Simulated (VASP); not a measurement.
# Cd3Pd (I4/mmm) in VASP: notebook

The runs below take Cd3Pd through single point, with PBEsol.

Everything below comes from runs of VASP 6.6.1. Logs are shortened: lines on timing, memory, paths and dates and some standing lists are left out, and cuts for length are marked.

**1. The structure**

It takes space group I4/mmm (No. 139, tetragonal). Conventional cell: a = 4.142 Å, b = 4.142 Å, c = 8.707 Å, α = 90.00°, β = 90.00°, γ = 90.00°. Cd (site symmetry -4m2) has 8 Cd at 2.93 to 3.00 Å and 4 Pd at 3.00 Å as nearest neighbours. Around Cd (site symmetry 4/mmm) lie 4 Pd at 2.93 Å and 8 Cd at 3.00 Å. Pd (site symmetry 4/mmm) is surrounded by 12 Cd at 2.93 to 3.00 Å.

The cell comes from a database or a generator and needn't be the stable form of this composition.

**2. Single point, PBEsol**

INCAR reads:

```
SYSTEM = Cd3Pd
  ALGO = Normal
  EDIFF = 1E-7
  ENCUT = 520
  GGA = PS
  ISIF = 2
  ISMEAR = -1
  LASPH = .TRUE.
  LCHARG = .FALSE.
  LREAL = .FALSE.
  LWAVE = .FALSE.
  NBANDS = 31
  NELM = 100
  PREC = Accurate
  SIGMA = 0.15
```

KPOINTS reads:

```
k-points
0
G
  8 8 8
  0 0 0
```

POSCAR reads:

```
Cd3Pd
1.0
   -2.0710229800      2.0710229800      4.3533922200
    2.0710229800     -2.0710229800      4.3533922200
    2.0710229800      2.0710229800     -4.3533922200
Cd Pd
3 1
Direct
    0.7500000000      0.2500000000      0.5000000000
    0.2500000000      0.7500000000      0.5000000000
    0.5000000000      0.5000000000      0.0000000000
    0.0000000000      0.0000000000      0.0000000000
```

Potentials or basis: VASP PAW PBE potentials, release 64 (Cd, Pd).

On the command line:

```console
cat potpaw_PBE.64/Cd/POTCAR potpaw_PBE.64/Pd/POTCAR > POTCAR
mpirun -np 1 vasp_std > vasp.out
```

OUTCAR:

```text
SYSTEM = Cd3Pd
   EDIFF = 1E-7
   ENCUT = 520
   GGA = PS
   ISIF = 2
   ISMEAR = -1
   LASPH = .TRUE.
   LREAL = .FALSE.
   NELM = 100
   PREC = Accurate

 ion  position               nearest neighbor table
   1  0.750  0.250  0.500-   2 2.93   2 2.93   2 2.93   2 2.93   3 3.00   3 3.00   4 3.00   4 3.00
                             4 3.00   3 3.00   4 3.00   3 3.00
   2  0.250  0.750  0.500-   1 2.93   1 2.93   1 2.93   1 2.93   4 3.00   4 3.00   3 3.00   3 3.00
                             4 3.00   3 3.00   4 3.00   3 3.00
   3  0.500  0.500  0.000-   4 2.93   4 2.93   4 2.93   4 2.93   2 3.00   2 3.00   1 3.00   1 3.00
                             2 3.00   1 3.00   2 3.00   1 3.00
   4  0.000  0.000  0.000-   3 2.93   3 2.93   3 2.93   3 2.93   1 3.00   1 3.00   2 3.00   2 3.00
                             2 3.00   1 3.00   2 3.00   1 3.00

  LATTYP: Found a body centered tetragonal cell.
 ALAT       =     4.1420459600
 C/A-ratio  =     2.1020492105

  Lattice vectors:

 A1 = (  -2.0710229800,   2.0710229800,   4.3533922200)
 A2 = (   2.0710229800,  -2.0710229800,   4.3533922200)
 A3 = (   2.0710229800,   2.0710229800,  -4.3533922200)

Analysis of symmetry for initial positions (statically):
=====================================================================
 Subroutine PRICEL returns:
 Original cell was already a primitive cell.

 Routine SETGRP: Setting up the symmetry group for a
 body centered tetragonal supercell.

 Subroutine GETGRP returns: Found 16 space group operations
 (whereof 16 operations were pure point group operations)
 out of a pool of 16 trial point group operations.

The static configuration has the point symmetry D_4h.

Analysis of symmetry for dynamics (positions and initial velocities):
=====================================================================
 Subroutine PRICEL returns:
 Original cell was already a primitive cell.

 Routine SETGRP: Setting up the symmetry group for a
 body centered tetragonal supercell.

 Subroutine GETGRP returns: Found 16 space group operations
 (whereof 16 operations were pure point group operations)
 out of a pool of 16 trial point group operations.

The dynamic configuration has the point symmetry D_4h.

 Subroutine INISYM returns: Found 16 space group operations
 (whereof 16 operations are pure point group operations),
 and found     1 'primitive' translations

----------------------------------------------------------------------------------------

                                     Primitive cell

  volume of cell :      74.6892

  direct lattice vectors                    reciprocal lattice vectors
    -2.071022980  2.071022980  4.353392220     0.000000000  0.241426582  0.114852964
     2.071022980 -2.071022980  4.353392220     0.241426582  0.000000000  0.114852964
     2.071022980  2.071022980 -4.353392220     0.241426582  0.241426582  0.000000000

  length of vectors
     5.246932074  5.246932074  5.246932074     0.267353695  0.267353695  0.341428747

  position of ions in fractional coordinates (direct lattice)
     0.750000000  0.250000000  0.500000000
     0.250000000  0.750000000  0.500000000
     0.500000000  0.500000000  0.000000000
     0.000000000  0.000000000  0.000000000

  ion indices of the primitive-cell ions
   primitive index   ion index
                 1           1
                 2           2
                 3           3
                 4           4

----------------------------------------------------------------------------------------

 KPOINTS: k-points

Automatic generation of k-mesh.
 Grid dimensions read from file:
 generate k-points for:    8    8    8

 Generating k-lattice:

  Cartesian coordinates                     Fractional coordinates (reciprocal lattice)
     0.000000000  0.030178323  0.014356621     0.125000000 -0.000000000  0.000000000
     0.030178323  0.000000000  0.014356621    -0.000000000  0.125000000  0.000000000
     0.030178323  0.030178323  0.000000000     0.000000000  0.000000000  0.125000000

  Length of vectors
     0.033419212  0.033419212  0.042678593

  Shift w.r.t. Gamma in fractional coordinates (k-lattice)
     0.000000000  0.000000000  0.000000000

 Subroutine IBZKPT returns following result:
 ===========================================

 Found     59 irreducible k-points:

 Following reciprocal coordinates:
            Coordinates               Weight
  0.000000  0.000000  0.000000      1.000000
  0.125000 -0.000000  0.000000      8.000000
  0.250000 -0.000000  0.000000      8.000000
  0.375000 -0.000000  0.000000      8.000000
  0.500000 -0.000000  0.000000      4.000000
  0.125000  0.125000  0.000000      8.000000
[... 16 lines left out ...]
  0.250000  0.125000  0.125000     16.000000
  0.375000  0.125000  0.125000      8.000000
 [... further k-points ...]
   k-points           NKPTS =     59   k-points in BZ     NKDIM =     59   number of bands    NBANDS=     31
   number of dos      NEDOS =    301   number of ions     NIONS =      4
   total plane-waves  NPLWV =  64000
   dimension x,y,z NGX =    40 NGY =   40 NGZ =   40
   dimension x,y,z NGXF=    80 NGYF=   80 NGZF=   80
   ions per type =               3   1
   NGX,Y,Z   is equivalent  to a cutoff of  12.67, 12.67, 12.67 a.u.
   NGXF,Y,Z  is equivalent  to a cutoff of  25.35, 25.35, 25.35 a.u.
 SYSTEM =  Cd3Pd
   PREC   = accura    normal or accurate (medium, high low for compatibility)
   ISTART =      0    job   : 0-new  1-cont  2-samecut
   ICHARG =      2    charge: 1-file 2-atom 10-const
   ISPIN  =      1    spin polarized calculation?
   LNONCOLLINEAR =      F non collinear calculations
   LSORBIT =      F    spin-orbit coupling
   LASPH  =      T    aspherical Exc in radial PAW
   ENCUT  =  520.0 eV  38.22 Ry    6.18 a.u.   9.76  9.76  9.76*2*pi/ulx,y,z
   NELM   =    100;   NELMIN=  2; NELMDL= -5     # of ELM steps
   EDIFF  = 0.1E-06   stopping-criterion for ELM
   LREAL  =      F    real-space projection
   EDIFFG = 0.1E-05   stopping-criterion for IOM
   NSW    =      0    number of steps for IOM
   IBRION =     -1    ionic relax: 0-MD 1-quasi-New 2-CG
   NFREE  =      0    steps in history (QN), initial steepest desc. (CG)
   ISIF   =      2    stress and relaxation
   ISYM   =      2    0-nonsym 1-usesym 2-fastsym
   POTIM  = 0.5000    time-step for ionic-motion
   TEBEG  =    0.0;   TEEND  =   0.0 temperature during run
   PSTRESS=    0.0 pullay stress
   NELECT =      46.0000    total number of electrons
   NUPDOWN=      -1.0000    fix difference up-down
   EMIN   =  10.00;   EMAX   =-10.00  energy-range for DOS
   EFERMI =   0.00;   METHOD = LEGACY
   ISMEAR =    -1;   SIGMA  =   0.15  broadening in eV -4-tet -1-fermi 0-gaus
   EFERMI_NEDOS =   21; number of points for ismear=-14 and -15
   IALGO  =     38    algorithm
   IMIX   =      4    mixing-type and parameters
     AMIX     =   0.40;   BMIX     =  1.00
     AMIX_MAG =   1.60;   BMIX_MAG =  1.00
  volume/ion in A,a.u.               =      18.67       126.01
  Fermi-wavevector in a.u.,A,eV,Ry     =   1.392862  2.632128 26.396198  1.940066
  Thomas-Fermi vector in A             =   2.516564
   LORBIT       =      0    0 simple, 1 ext, 2 COOP (PROOUT), +10 PAW based schemes
   GGA     = PS    functional components
   LHFCALC =     F    Hartree Fock is set to
   AEXX    =    0.0000 exact exchange contribution
   IVDW    =     0    specifies the selected vdW correction
   LEPSILON=     F    determine dielectric tensor
   LRPA    =     F    only Hartree local field effects (RPA)
 non-spin polarized calculation
  energy-cutoff  :      520.00
  volume of cell :       74.69
 maximum number of plane-waves:      2028
   NGX = 19   NGY = 19   NGZ = 19

 number of electron      45.9999993 magnetization

 Free energy of the ion-electron system (eV)
  ---------------------------------------------------
  ext. energy  EPLUGINS =         0.00000000
  ---------------------------------------------------
  free energy    TOTEN  =       -10.54270300 eV

  energy without entropy =      -10.46046309  energy(sigma->0) =      -10.50158305

 E-fermi :   4.3854     XC(G=0): -11.9976

 val. band max:        4.3580404037   @ k =  -0.2500   0.1250  -0.0000
 cond. band min:       4.4072210061   @ k =   0.2500   0.1250   0.1250
 fundamental gap:      0.0491806025
 Fermi energy:         4.3854292462

 k-point     1 :       0.0000    0.0000    0.0000
  band No.  band energies     occupation
      1      -5.4419      2.00000
      2      -5.3145      2.00000
      3      -5.1907      2.00000
      4      -4.7328      2.00000
      5      -4.7328      2.00000
      6      -4.6849      2.00000
[... 23 lines left out ...]
     30       9.9083      0.00000
     31      10.8928      0.00000

 k-point     2 :       0.1250   -0.0000    0.0000
  band No.  band energies     occupation
      1      -5.3837      2.00000
      2      -5.2650      2.00000
      3      -5.1357      2.00000
      4      -4.8263      2.00000
      5      -4.8239      2.00000
      6      -4.6077      2.00000
[... 23 lines left out ...]
     30      11.1686      0.00000
     31      12.1415      0.00000

 k-point     3 :       0.2500   -0.0000    0.0000
  band No.  band energies     occupation
      1      -5.2156      2.00000
      2      -5.1662      2.00000
      3      -4.9762      2.00000
      4      -4.9199      2.00000
      5      -4.8558      2.00000
      6      -4.5566      2.00000
[... 23 lines left out ...]
     30      11.7274      0.00000
     31      12.1001      0.00000

 k-point     4 :       0.3750   -0.0000    0.0000
  band No.  band energies     occupation
      1      -5.0797      2.00000
      2      -5.0047      2.00000
      3      -4.9297      2.00000
      4      -4.7636      2.00000
      5      -4.7543      2.00000
      6      -4.5532      2.00000
[... 23 lines left out ...]
     30      12.0824      0.00000
     31      12.3645      0.00000

 k-point     5 :       0.5000   -0.0000    0.0000
  band No.  band energies     occupation
      1      -5.0301      2.00000
      2      -5.0079      2.00000
      3      -4.6879      2.00000
      4      -4.6480      2.00000
      5      -4.5862      2.00000
      6      -4.5656      2.00000
[... 23 lines left out ...]
     30      13.1131      0.00000
     31      13.9491      0.00000
[... 542 lines left out ...]
     30      10.9987      0.00000
     31      17.8593      0.00000

 k-point    22 :       0.1250    0.1250    0.1250
  band No.  band energies     occupation
      1      -5.2357      2.00000
      2      -5.0916      2.00000
      3      -4.8509      2.00000
      4      -4.8466      2.00000
      5      -4.7643      2.00000
      6      -4.7064      2.00000
[... 23 lines left out ...]
     30      13.9497      0.00000
     31      14.4600      0.00000

 k-point    23 :       0.2500    0.1250    0.1250
  band No.  band energies     occupation
      1      -5.1356      2.00000
      2      -5.1074      2.00000
      3      -4.9261      2.00000
      4      -4.8203      2.00000
      5      -4.7481      2.00000
      6      -4.6367      2.00000
[... 23 lines left out ...]
     30      13.9670      0.00000
     31      15.3049      0.00000

 k-point    24 :       0.3750    0.1250    0.1250
  band No.  band energies     occupation
      1      -5.0878      2.00000
      2      -5.0255      2.00000
      3      -4.9461      2.00000
      4      -4.9368      2.00000
      5      -4.7550      2.00000
      6      -4.6055      2.00000
[... 23 lines left out ...]
     30      13.4854      0.00000
     31      14.4034      0.00000

 [... further k-points ...]
[... 5 lines left out ...]
  --------------------------------------------------------------------------------------
  -------------------------------------------------------------------------------------
  Total       -1.2113692     -1.2113692     -1.3968623      0.0000000      0.0000000     -0.0000000
  in kB      -25.9854045    -25.9854045    -29.9644671      0.0000000      0.0000000     -0.0000000
  external PRESSURE =     -27.3117587 kB  Pullay stress =       0.0000000 kB

 VOLUME and BASIS-vectors are now :
 -----------------------------------------------------------------------------
  energy-cutoff  :      520.00
  volume of cell :       74.69
      direct lattice vectors                 reciprocal lattice vectors
    -2.071022980  2.071022980  4.353392220     0.000000000  0.241426582  0.114852964
     2.071022980 -2.071022980  4.353392220     0.241426582  0.000000000  0.114852964
     2.071022980  2.071022980 -4.353392220     0.241426582  0.241426582  0.000000000

 POSITION                                       TOTAL-FORCE (eV/Angst)
 -----------------------------------------------------------------------------------
      0.00000      2.07102      2.17670         0.000000     -0.000000      0.000000
      2.07102      0.00000      2.17670        -0.000000     -0.000000      0.000000
      0.00000      0.00000      4.35339         0.000000      0.000000     -0.000000
      0.00000      0.00000      0.00000         0.000000      0.000000     -0.000000
 -----------------------------------------------------------------------------------
    total drift:                               -0.000000     -0.000000      0.000000

  FREE ENERGIE OF THE ION-ELECTRON SYSTEM (eV)
  ---------------------------------------------------
  free  energy   TOTEN  =       -10.5427030036 eV

  energy  without entropy=      -10.4604630899  energy(sigma->0) =      -10.50158305
```

Wall time 4.5 min (1 thread of AMD EPYC, shared host); peak memory 0.27 GiB.

What came out:

- Free energy: -10.5427 eV
- Pressure: -2.7 GPa
- Band gap on the k mesh: none (metal or under the smearing width)

Stress tensor (GPa, compression positive):
```
-2.60  0.00  0.00
 0.00 -2.60  0.00
 0.00  0.00 -3.00
```

Caveat: the PAW data sets were made with another functional, which shifts forces and pressure a little.

**3. Single point, PBEsol**

INCAR reads:

```
  PREC = Accurate
  ENCUT = 520
  EDIFF = 1E-6
  ISMEAR = -1
  SIGMA = 0.15
  LREAL = False
  LASPH = True
  NELM = 100
  ALGO = Normal
  ISIF = 2
  LWAVE = False
  LCHARG = True
  GGA = PS
  LELF = True
  LVHAR = True
  NBANDS = 31
```

KPOINTS reads:

```
regular mesh
0
Gamma
  8 8 8
```

POSCAR is that of step 2.

Potentials or basis: VASP PAW PBE potentials, release 64 (Cd, Pd).

On the command line:

```console
cat potpaw_PBE.64/Cd/POTCAR potpaw_PBE.64/Pd/POTCAR > POTCAR
mpirun -np 1 vasp_std > vasp.out
```

It took 5.2 min on 1 thread of AMD EPYC, shared host; peak memory 0.27 GiB.

The run converged. Its results:

```yaml
Free_energy: -10.5427 eV
Pressure: -2.7 GPa
Band_gap_on_the_k_mesh: none (metal or under the smearing width)
```

Stress tensor (GPa, compression positive):
```
-2.60  0.00  0.00
 0.00 -2.60  0.00
 0.00  0.00 -3.00
```

Levels at points of the mesh, in eV from the Fermi level:
| k point | band 19 | band 20 | band 21 | band 22 | band 23 | band 24 | band 25 | band 26 | band 27 | band 28 |
| --- | --- | --- | --- | --- | --- | --- | --- | --- | --- | --- |
| (0.00, 0.00, 0.00) | -2.71 | -2.71 | -2.07 | -0.65 | 3.08 | 3.49 | 3.49 | 3.63 | 3.79 | 3.79 |
| (0.50, 0.00, 0.00) | -2.88 | -2.46 | -2.40 | -1.98 | -0.62 | 0.71 | 4.67 | 4.78 | 5.16 | 5.99 |
| (0.50, 0.50, 0.00) | -2.71 | -2.56 | -2.21 | -2.11 | -1.61 | -1.01 | 0.89 | 1.44 | 5.88 | 6.08 |
| (0.50, 0.50, 0.50) | -2.29 | -2.26 | -2.26 | -2.10 | 0.10 | 0.10 | 3.96 | 4.42 | 7.84 | 8.10 |

Caveat: the PAW data sets were made with another functional, which shifts forces and pressure a little.
